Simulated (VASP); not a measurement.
# Mg3Ti (Pmm2) in VASP: single point with RPBE

Aim: the single point of Mg3Ti with RPBE.

Program: VASP 6.6.1. These are calculated values, not measurements. Logs are shortened: lines on timing, memory, paths and dates and some standing lists are left out, and cuts for length are marked.

### Step 1. Starting point

Symmetry: Pmm2, No. 25, orthorhombic system. Conventional cell: a = 3.067 Å, b = 5.050 Å, c = 5.475 Å, α = 90.00°, β = 90.00°, γ = 90.00°. Ti (site symmetry mm2) has 2 Ti at 3.07 Å and 10 Mg at 3.07 to 3.15 Å as nearest neighbours. Mg (site symmetry mm2) is surrounded by 10 Mg at 3.03 to 3.25 Å and 2 Ti at 3.08 Å. Mg (site symmetry mm2) has 8 Mg at 3.03 to 3.25 Å and 4 Ti at 3.07 Å as nearest neighbours. Mg (site symmetry mm2) is surrounded by 8 Mg at 3.07 to 3.14 Å and 4 Ti at 3.12 to 3.15 Å.

The cell comes from a database or a generator and needn't be the stable form of this composition.

### Step 2. Single point, RPBE

File run.py:

```python
from ase import Atoms
from ase.calculators.vasp import Vasp
from ase.dft.bandgap import bandgap

atoms = Atoms(
    ['Ti', 'Mg', 'Mg', 'Mg'],
    cell=[[3.067404, 0.0, 0.0], [0.0, 5.049574, 0.0], [0.0, 0.0, 5.474637]],
    scaled_positions=[[0.5, 0.0, 0.167295], [0.5, 0.5, 0.845957], [0.0, 0.5, 0.323003], [0.0, 0.0, 0.663745]],
    pbc=True,
)
calc = Vasp(
    directory='calc',
    xc='rpbe',
    pp='PBE',
    setups='recommended',
    prec='Accurate',
    encut=520,
    ediff=1e-06,
    ismear=0,
    sigma=0.02,
    lreal=False,
    lasph=True,
    nelm=80,
    algo='Fast',
    isif=2,
    lwave=False,
    lcharg=False,
    kpts=[9, 5, 5],
    gamma=True,
)
atoms.calc = calc

print('energy (eV):', atoms.get_potential_energy())
print('free energy (eV):', atoms.get_potential_energy(force_consistent=True))
print('forces (eV/A):')
print(atoms.get_forces())
print('stress (eV/A^3, Voigt):', atoms.get_stress())
print('Fermi level (eV):', calc.get_fermi_level())
gap, top, bottom = bandgap(calc)
print('band gap (eV):', gap, 'from (spin, k, band)', top, 'to', bottom)
```

Potentials or basis: VASP PAW PBE potentials, release 64 (Ti_sv, Mg).

Started as:

```console
$ python run.py
```

The program printed:

```text
energy (eV): -10.68889131
free energy (eV): -10.68999538
forces (eV/A):
[[ 0.          0.         -0.02606928]
 [ 0.          0.         -0.00240781]
 [ 0.          0.          0.06637994]
 [ 0.          0.         -0.03790285]]
stress (eV/A^3, Voigt): [-0.00820022 -0.0006454  -0.01133342 -0.         -0.         -0.        ]
Fermi level (eV): 3.80371548
band gap (eV): 0.0 from (spin, k, band) (None, None, None) to (None, None, None)
```

OUTCAR:

```text
ENCUT = 520.000000
   EDIFF = 1.00e-06
   GGA = RP
   PREC = Accurate
   ISIF = 2
   ISMEAR = 0
   NELM = 80
   LASPH = .TRUE.
   LREAL = .FALSE.

 ion  position               nearest neighbor table
   1  0.500  0.000  0.167-   3 3.07   3 3.07   3 3.07   3 3.07   2 3.08   2 3.08   4 3.12   4 3.12
                             4 3.15   4 3.15
   2  0.500  0.500  0.846-   3 3.03   3 3.03   1 3.08   1 3.08   4 3.12   4 3.12   4 3.12   4 3.12
                             3 3.25   3 3.25
   3  0.000  0.500  0.323-   2 3.03   2 3.03   1 3.07   1 3.07   1 3.07   1 3.07   4 3.14   4 3.14
                             2 3.25   2 3.25
   4  0.000  0.000  0.664-   2 3.12   2 3.12   2 3.12   2 3.12   1 3.12   1 3.12   3 3.14   3 3.14
                             1 3.15   1 3.15

  LATTYP: Found a simple orthorhombic cell.
 ALAT       =     3.0674040000
 B/A-ratio  =     1.6462044126
 C/A-ratio  =     1.7847785945

  Lattice vectors:

 A1 = (   3.0674040000,   0.0000000000,   0.0000000000)
 A2 = (   0.0000000000,   5.0495740000,   0.0000000000)
 A3 = (   0.0000000000,   0.0000000000,   5.4746370000)

Analysis of symmetry for initial positions (statically):
=====================================================================
 Subroutine PRICEL returns:
 Original cell was already a primitive cell.

 Routine SETGRP: Setting up the symmetry group for a
 simple orthorhombic supercell.

 Subroutine GETGRP returns: Found  4 space group operations
 (whereof  4 operations were pure point group operations)
 out of a pool of  8 trial point group operations.

The static configuration has the point symmetry C_2v.

Analysis of symmetry for dynamics (positions and initial velocities):
=====================================================================
 Subroutine PRICEL returns:
 Original cell was already a primitive cell.

 Routine SETGRP: Setting up the symmetry group for a
[... 159 lines left out ...]
  energy without entropy =      -10.68778724  energy(sigma->0) =      -10.68889131

 E-fermi :   3.8037     XC(G=0):  -9.0896

 val. band max:        3.8035288542   @ k =   0.3333   0.4000   0.0000
 cond. band min:       3.8081235181   @ k =   0.0000   0.4000   0.2000
 fundamental gap:      0.0045946639
 Fermi energy:         3.8037154797

 k-point     1 :       0.0000    0.0000    0.0000
  band No.  band energies     occupation
      1     -53.5061      2.00000
      2     -29.7428      2.00000
      3     -29.7084      2.00000
      4     -29.4739      2.00000
      5      -2.9226      2.00000
      6       1.2976      2.00000
      7       2.0952      2.00000
      8       2.5637      2.00000
      9       2.6276      2.00000
     10       3.6925      2.00000
     11       4.1420      0.00000
     12       5.4924      0.00000
     13       5.5220      0.00000
[... 354 lines left out ...]
  band No.  band energies     occupation
      1     -53.4911      2.00000
      2     -29.7271      2.00000
      3     -29.6925      2.00000
      4     -29.6247      2.00000
      5      -0.7323      2.00000
      6       1.7765      2.00000
      7       2.4480      2.00000
      8       3.4354      2.00000
      9       3.5641      2.00000
     10       3.8108      0.61529
     11       4.5260      0.00000
     12       5.1095      0.00000
     13       5.7202      0.00000

 [... further k-points ...]

------------------------ aborting loop because EDIFF is reached ----------------------------------------

  FORCE on cell =-STRESS in cart. coord.  units (eV):
  Direction    XX          YY          ZZ          XY          YZ          ZX
  --------------------------------------------------------------------------------------
  -------------------------------------------------------------------------------------
  Total        0.6953546      0.0547278      0.9610409      0.0000000      0.0000000      0.0000000
  in kB       13.1381991      1.0340400     18.1581423      0.0000000      0.0000000      0.0000000
  external PRESSURE =      10.7767938 kB  Pullay stress =       0.0000000 kB

 VOLUME and BASIS-vectors are now :
 -----------------------------------------------------------------------------
  energy-cutoff  :      520.00
  volume of cell :       84.80
      direct lattice vectors                 reciprocal lattice vectors
     3.067404000  0.000000000  0.000000000     0.326008573  0.000000000  0.000000000
     0.000000000  5.049574000  0.000000000     0.000000000  0.198036508  0.000000000
     0.000000000  0.000000000  5.474637000     0.000000000  0.000000000  0.182660512

 POSITION                                       TOTAL-FORCE (eV/Angst)
 -----------------------------------------------------------------------------------
      1.53370      0.00000      0.91588         0.000000      0.000000     -0.026069
      1.53370      2.52479      4.63131         0.000000      0.000000     -0.002408
      0.00000      2.52479      1.76832         0.000000      0.000000      0.066380
      0.00000      0.00000      3.63376         0.000000      0.000000     -0.037903
 -----------------------------------------------------------------------------------
    total drift:                                0.000000      0.000000      0.000943

  FREE ENERGIE OF THE ION-ELECTRON SYSTEM (eV)
  ---------------------------------------------------
  free  energy   TOTEN  =       -10.6899953807 eV

  energy  without entropy=      -10.6877872391  energy(sigma->0) =      -10.68889131
```

INCAR:

```text
ENCUT = 520.000000
SIGMA = 0.020000
EDIFF = 1.00e-06
ALGO = Fast
GGA = RP
PREC = Accurate
ISIF = 2
ISMEAR = 0
NELM = 80
LASPH = .TRUE.
LCHARG = .FALSE.
LWAVE = .FALSE.
LREAL = .FALSE.
```

It took 53 s on 1 thread of Intel Xeon 6975P-C (Granite Rapids), shared host; peak memory 0.22 GiB.

What came out:

- Free energy: -10.6900 eV
- Pressure: 1.1 GPa
- Largest force: 0.066 eV/Å
- Band gap on the k mesh: none (metal or under the smearing width)

Forces in eV/Å, atoms in the order of the input:
```
Ti   0.000  0.000 -0.026
Mg   0.000  0.000 -0.002
Mg   0.000  0.000  0.066
Mg   0.000  0.000 -0.038
```

Caveat: the PAW data sets were made with another functional, which shifts forces and pressure a little.
